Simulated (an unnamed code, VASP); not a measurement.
# Cross-check of C (Diamond) between VASP and the unnamed code

Wanted: the spread between two codes on one cell, functional and k mesh. The structure shown is the end of the unnamed-code relaxation below.

Calculated with the unnamed code; plane waves, with VASP 6.6.1 beside it; HSE06.

### 1. The structure

The structure is cubic, space group Fd-3m (No. 227). Conventional cell: a = 3.545 Å, b = 3.545 Å, c = 3.545 Å, α = 90.00°, β = 90.00°, γ = 90.00°. C has 4 C at 1.54 Å nearest.

### 2. The unnamed code: relaxation, HSE06

The unnamed code runs on its PAW soft_1 files.

This run makes the geometry at which the two programs are then compared.

input.yaml

```yaml
crystal:
  lattice:
    - [0.0, 1.7657335429, 1.7657335429]
    - [1.7657335429, 0.0, 1.7657335429]
    - [1.7657335429, 1.7657335429, 0.0]
  atoms:
    - { symbol: C, position: [0.0, 0.0, 0.0] }
    - { symbol: C, position: [0.25, 0.25, 0.25] }
kpoints:
  mp_grid: { grid: [6, 6, 6] }
hamiltonian:
  xc: hse06
  pseudopotentials: { kind: paw, paw: { folder: soft_1 } }
scf:
  occupations: { method: fixed }
output:
  forces: true
  stress: true
  eigenvalues: true
relax:
  adjacent_minimum: "off"
  f_tol: 0.001
  max_steps: 60
  cell: { stress_tol: 0.01 }
```

Run with:

```
dft run input.yaml --threads 4 --pin off --max-ram 16384MiB --backend cpu --events-out ev --progress --plain --runs-dir out
```

Numbers of over 12 decimals in the logs are rounded to 6 here.

Log:

```text
Engine: dft, aarch64-unknown-linux-gnu
Pseudopotentials: kind: paw
Pseudopotential: C, paw, valence charge 4, recommended cutoff 420 eV (normal), soft_1/C.paw
Functional definition: HSE06
  parameter a = 0.25
  parameter omega = 0.11/bohr
  exchange = pbe_x - a*pbe_x_sr(omega) + a*exact_x_sr(omega)
  correlation = pbe_c
davidson cushion auto → on  (no smearing: the cushion is to keep the highest requested band from converging to the state above it; pin scf.eigensolver.cushion to override)
Crystal: 2 atoms, lattice volume = 11.010 Å³
Basis set: ecut = 420 eV, 181 PW (Γ), exchange–correlation on 36×36×36 points (8 copies of the dense FFT grid, shifted against one another)
Bands: 8, of which v1, the nominal top of the filled ones, is band 4 counted from 1 (3 counted from 0)
Symmetry: 48 space group operations
Space group: Fd-3m (ITA 227), of the structure as read, at distance tolerance 2.2e-5 Å
k-points: 16 of 216
Non-local potential: C, projectors of the file, l = 0: 2, l = 1: 2, l = 2: 1
PAW form: soft (Blöchl's): semilocal exchange-correlation on the pseudo side does not see the compensation charge
PAW frozen core: C, regenerated for the run's functional, and the local potential with it (the file was generated under x = pbe(κ = 0.804, μ = 0.219515), c = pbe(β = 0.066725))
PAW one-centre angular grid: C, 110 points (default); XC on 64 Gauss nodes
Initial density: superposition of atomic densities (chi_scale 0.1, normalization cell)
Initial wavefunctions: pseudopotential atomic-orbital guess
Functional: x = pbe(κ = 0.804, μ = 0.219515), c = pbe(β = 0.066725), warm-up for x = pbe(κ = 0.804, μ = 0.219515) + 0.25 (exact − pbe) at short range (hse, ω = 0.207870 Å⁻¹), c = pbe(β = 0.066725); HSE06 as pw.x's `hse` composes it (authors' and Libxc's form: `xc: wpbeh`)
SCF iter   1: F=—  HF=-502.191235 eV  |F-HF|=—  |Δ(HF+E_count)|=         —  Δρ=1.46e-1  dr2=1.66e0  ethr=1.00e-1  ⟨swp⟩=3.6  Hψ=460  notcnv=0
preconditioner: auto → none  [insulator: Δε(μ)=4.906 eV  Ē_g=20.073 eV  n_scr=0 (ndim 8)  ℏωp=31.7 eV  f_vac=0.000]
SCF iter   2: F=—  HF=-501.644148 eV  |F-HF|=—  |Δ(HF+E_count)|=   5.47e-1  Δρ=5.84e-2  dr2=2.33e-1  ethr=2.07e-2  ⟨swp⟩=2.0  Hψ=320  notcnv=0
iter 3 solved again at ethr=1.57e-5 eV; its pass at ethr=2.91e-3 eV (dr2=1.26e-3 eV) is discarded
SCF iter   3: F=-501.587546 eV  HF=-501.586963 eV  |F-HF|=5.83e-4  |Δ(HF+E_count)|=   5.72e-2  Δρ=5.69e-3  dr2=1.13e-3  ethr=1.57e-5  ⟨swp⟩=3.0  Hψ=725  notcnv=0
eigensolver tolerance schedule: the retry pair's looser diagonalisation over-reported the residual by 0.11 of it (diagonalisation noise at 0.11 of the residual, at the tolerance the schedule requests for it); recorded, not acted on — ethr = c·dr2/N_el stays at c = 1.0e-1
SCF 1 stopped early in 3 iterations: F = -501.587546 eV  dr2 = 1.13e-3
  greatest PAW one-centre occupation: 0.651 electrons in one spin orbital (limit 2), on the C atom at site 1 (counted from 0), in its partial waves of l = 0
Initial density: handed on by an earlier stage of this run
Initial wavefunctions: those handed on with the density
Functional: x = pbe(κ = 0.804, μ = 0.219515) + 0.25 (exact − pbe) at short range (hse, ω = 0.207870 Å⁻¹), c = pbe(β = 0.066725); HSE06 as pw.x's `hse` composes it (authors' and Libxc's form: `xc: wpbeh`)
Exchange kernel: α = 0.2500, screened, ω = 0.2079 Å⁻¹, Wigner–Seitz truncation, v(0) = 1015.9054 eV·Å³, q-mesh 6×6×6, nearest image of the exchange supercell L = 14.98 Å, pair-density grid 12×12×12, without the augmentation charges, whose exchange is taken in its separable form by FFT convolution over the k-point mesh (sized by the pseudopotential files, 15×15×15 at the most), smooth part of the exact exchange by density-matrix convolution
Frozen-core exchange: fock
SCF iter   1: F=—  HF=-501.758344 eV  |F-HF|=—  |Δ(HF+E_count)|=         —  Δρ=1.51e-2  dr2=8.93e-3  ethr=1.42e-4  ⟨swp⟩=4.1  Hψ=543  notcnv=0
preconditioner: auto → none  [insulator: Δε(μ)=5.343 eV  Ē_g=22.668 eV  n_scr=0 (ndim 8)  ℏωp=31.7 eV  f_vac=0.000]
SCF iter   2: F=—  HF=-501.755590 eV  |F-HF|=—  |Δ(HF+E_count)|=   2.75e-3  Δρ=7.03e-3  dr2=1.69e-3  ethr=1.01e-4  ⟨swp⟩=2.0  Hψ=320  notcnv=0
SCF iter   3: F=—  HF=-501.756898 eV  |F-HF|=—  |Δ(HF+E_count)|=   1.31e-3  Δρ=1.36e-3  dr2=6.46e-5  ethr=2.01e-5  ⟨swp⟩=2.2  Hψ=324  notcnv=0
SCF iter   4: F=-501.756879 eV  HF=-501.756879 eV  |F-HF|=1.72e-7  |Δ(HF+E_count)|=   1.89e-5  Δρ=1.46e-4  dr2=1.55e-6  ethr=7.57e-7  ⟨swp⟩=2.0  Hψ=320  notcnv=0
SCF 2 stopped early in 4 iterations: F = -501.756879 eV  dr2 = 1.55e-6
  greatest PAW one-centre occupation: 0.653 electrons in one spin orbital (limit 2), on the C atom at site 1 (counted from 0), in its partial waves of l = 0
hybrid outer 1: dexx = +1.942e-3 eV, tail = 1.22e-5 eV
[...]
Crystal: 2 atoms, lattice volume = 11.142 Å³
Exchange kernel: α = 0.2500, screened, ω = 0.2079 Å⁻¹, Wigner–Seitz truncation, v(0) = 1016.6689 eV·Å³, q-mesh 6×6×6, nearest image of the exchange supercell L = 15.04 Å, pair-density grid 12×12×12, without the augmentation charges, whose exchange is taken in its separable form by FFT convolution over the k-point mesh (sized by the pseudopotential files, 15×15×15 at the most), smooth part of the exact exchange by density-matrix convolution
[...]
SCF 16 converged in 2 iterations: F = -501.759398 eV  dr2 = 1.94e-13
  Residual-converged pass: ⟨swp⟩=3.9  Hψ=339  notcnv=0  max |occ|·‖R‖ = 8.8e-9 eV (tolerance 1.0e-8 eV)  dr2=2.05e-13  dr2_onsite=1.17e-13  max |Δocc| = 0.0e0
hybrid outer 2: dexx = +4.981e-12 eV, tail = 7.56e-13 eV, Δε = 1.07e-5 eV (about 5.11e-7 eV left of the loop's levels)
relax step   6: F+E_penalty+E_count = -501.75939805 eV  Δ(F+E_penalty+E_count) = +4.462e-6 eV  max|allowed force component| = 6.476e-17 eV/Å  Δτ_max = 0.0000 Å  P = +0.000 GPa  Ω = 11.142 Å³  energy of the carried Pulay correction = -4.846e-6 eV  (8 SCF iters, accepted)
Exchange kernel: α = 0.2500, screened, ω = 0.2079 Å⁻¹, Wigner–Seitz truncation, v(0) = 1016.6689 eV·Å³, q-mesh 6×6×6, nearest image of the exchange supercell L = 15.04 Å, pair-density grid 12×12×12, without the augmentation charges, whose exchange is taken in its separable form by FFT convolution over the k-point mesh (sized by the pseudopotential files, 15×15×15 at the most), smooth part of the exact exchange by density-matrix convolution
Frozen-core exchange: fock
iter 1 solved again at ethr=1.00e-12 eV; its pass at ethr=1.00e-1 eV (dr2=1.30e-13 eV) is discarded
SCF iter   1: F=—  HF=-501.759398 eV  |F-HF|=—  |Δ(HF+E_count)|=         —  Δρ=1.07e-7  dr2=1.55e-13  ethr=1.00e-12  ⟨swp⟩=8.7  Hψ=1048  notcnv=0  reapply=1
preconditioner: auto → none  [insulator: Δε(μ)=5.713 eV  Ē_g=23.243 eV  n_scr=0 (ndim 8)  ℏωp=31.5 eV  f_vac=0.000]
SCF iter   2: F=-501.759398 eV  HF=-501.759398 eV  |F-HF|=1.14e-13  |Δ(HF+E_count)|=  1.14e-13  Δρ=5.38e-8  dr2=5.03e-14  ethr=1.00e-12  ⟨swp⟩=2.0  Hψ=320  notcnv=0
SCF 17 converged in 2 iterations: F = -501.759398 eV  dr2 = 5.03e-14
hybrid outer 1: dexx = +2.842e-14 eV, tail = 1.35e-13 eV
Exchange kernel: α = 0.2500, screened, ω = 0.2079 Å⁻¹, Wigner–Seitz truncation, v(0) = 1016.6689 eV·Å³, q-mesh 6×6×6, nearest image of the exchange supercell L = 15.04 Å, pair-density grid 12×12×12, without the augmentation charges, whose exchange is taken in its separable form by FFT convolution over the k-point mesh (sized by the pseudopotential files, 15×15×15 at the most), smooth part of the exact exchange by density-matrix convolution
Frozen-core exchange: fock
SCF iter   1: F=—  HF=-501.759398 eV  |F-HF|=—  |Δ(HF+E_count)|=         —  Δρ=5.44e-8  dr2=3.67e-14  ethr=1.00e-12  ⟨swp⟩=8.1  Hψ=632  notcnv=0
preconditioner: auto → none  [insulator: Δε(μ)=5.376 eV  Ē_g=22.487 eV  n_scr=0 (ndim 8)  ℏωp=31.5 eV  f_vac=0.000]
SCF iter   2: F=-501.759398 eV  HF=-501.759398 eV  |F-HF|=1.14e-13  |Δ(HF+E_count)|=  1.14e-13  Δρ=2.73e-8  dr2=9.33e-15  ethr=1.00e-12  ⟨swp⟩=2.0  Hψ=320  notcnv=0
SCF 18 converged in 2 iterations: F = -501.759398 eV  dr2 = 9.33e-15
  Residual-converged pass: ⟨swp⟩=2.0  Hψ=256  notcnv=0  max |occ|·‖R‖ = 1.9e-9 eV (tolerance 1.0e-8 eV)  dr2=9.36e-15  dr2_onsite=7.89e-15  max |Δocc| = 0.0e0
hybrid outer 2: dexx = +2.132e-14 eV, tail = 3.44e-14 eV, Δε = 2.79e-8 eV (about 2.79e-8 eV left of the loop's levels)
relax step   7: F+E_penalty+E_count = -501.75939805 eV  Δ(F+E_penalty+E_count) = -5.684e-13 eV  max|allowed force component| = 7.401e-17 eV/Å  Δτ_max = 0.0000 Å  P = +0.001 GPa  Ω = 11.142 Å³  stress off target by 6.89e-4 GPa  SCF on the basis re-selected at this cell (its energy is not comparable with the rows above)  (4 SCF iters)
basis re-selected at this cell: Δ(F+E_penalty+E_count) = -5.684e-13 eV, ΔP = +0.000 GPa vs the last step (what re-selecting the basis moved, of the pressure what is left beyond the Pulay correction that the steps carried, after the strain that the cell walked since its last selection, with what the two solves' SCF thresholds leave and, on support functions, any second-order correction that the steps lacked; it is no  [...]
hybrid SCF converged: 2 outer / 4 inner (+0 warm-up), last move |dexx| = 2.13e-14 eV, tail = 3.44e-14 eV
Stability not checked: this state was not tested for a lower state beside it, because the functional holds exact exchange (a hybrid, or Hartree-Fock), whose exchange loop this test does not read (fock_operator; see scf.lower_state_search)
Free energy (F): -501.759398 eV
Frozen-core exchange: fock
Harris-Foulkes:  -501.759398 eV  (|F-HF|=1.14e-13)
Internal energy: -501.759398 eV  (E = F + TS)
E sigma→0 (E₀):  -501.759398 eV
Fermi energy:    13.049631 eV
--- Per-component energies (eV) ---
  E_band       = 24.724393
  E_kinetic    = 180.772562
  E_local      = -107.584208  (includes V_loc(G=0)·N_el)
  E_nonlocal   = 44.936250
  E_hartree    = 25.943998
  E_xc         = -77.621212
  E_vxc        = -94.905669  (∫ρ·V_xc dr)
  E_exx        = -18.400713  (= α·E_x^exact, valence–valence)
  E_paw        = -199.723345  (= ΣΔE_a)
  E_vpaw       = -13.581156  (= ΣTr[D̂ρ^β])
  E_aug_tail   = 0.000043  (compensation charges beyond the density's cutoff)
  E_ewald      = -350.048336
  E_core_change = -0.034436  (= ΣΔE_core)
  E_smearing   = -0.000000  (= −TS)
  E_closure    = 0.000000  (closes the sum)
  Σ components = -501.759398   (vs F -501.759398, Δ=0.00e0)
--- Forces (eV/Å), atoms counted from 1 ---
  atom   1  C      0.00000000     0.00000000     0.00000000
  atom   2  C     -0.00000000    -0.00000000     0.00000000
  max |Σ_I F_I| component: 1.48e-16 eV/Å
--- Stress (GPa, compression-positive) ---
        0.000689      -0.000000      -0.000000
       -0.000000       0.000689       0.000000
       -0.000000      -0.000000       0.000689
  P = ⅓ Tr σ = 0.0007 GPa (0.007 kbar)
--- Band table (eV; the first three rows and the last of 16) ---
  k-point 0: bands = ["-10.7405", "13.0496", "13.0496", "13.0496", "20.0859", "20.0859", "20.0859", "28.6785"]
  k-point 1: bands = ["-9.9004", "8.9178", "11.9337", "11.9337", "21.5525", "21.5525", "22.0118", "29.3195"]
  k-point 2: bands = ["-7.4328", "2.6498", "10.4766", "10.4766", "22.9996", "22.9996", "23.3150", "30.4956"]
  k-point 15: bands = ["-0.5574", "-0.5574", "4.4114", "4.4114", "22.7661", "22.7661", "29.8935", "29.8935"]
--- Relaxed structure (5 steps of the walk, 5 accepted, 2 SCFs on fresh bases) ---
  F+E_penalty+E_count = -501.75939805 eV   max|allowed force component| = 7.401e-17 eV/Å   (the final SCF, on the basis selected at the relaxed cell)
  cell:  # Å, volume = 11.1420 Å³
    - [0, 1.772738, 1.772738]
    - [1.772738, 0, 1.772738]
    - [1.772738, 1.772738, 0]
  atoms:
    - { symbol: C, position: [0, 0, 0] }
    - { symbol: C, position: [0.250000, 0.250000, 0.250000] }
```

Wall time 9 s (4 threads of Arm Neoverse V1, shared host); peak memory 0.41 GiB.

The column dr2 measures how far the density is from self-consistency, as an energy; F and HF (Harris–Foulkes) agree once it is small.

(Continued in part 2 of 2.)

[Lines on the potential files, build, host, timing and source positions are cut from VASP's logs without a mark.]

[Logs are printed without paths, hosts, clocks, repeated set-up lines and the standing remarks that a program may print on its own settings, such as how far it seeks lower states.]

[Hosts, paths, dates, database ids (printed as entryN), source tags and the programs' standing remarks are cut or masked in the printed files.]

[VASP runs that did not converge can be left out without a line of their own.]
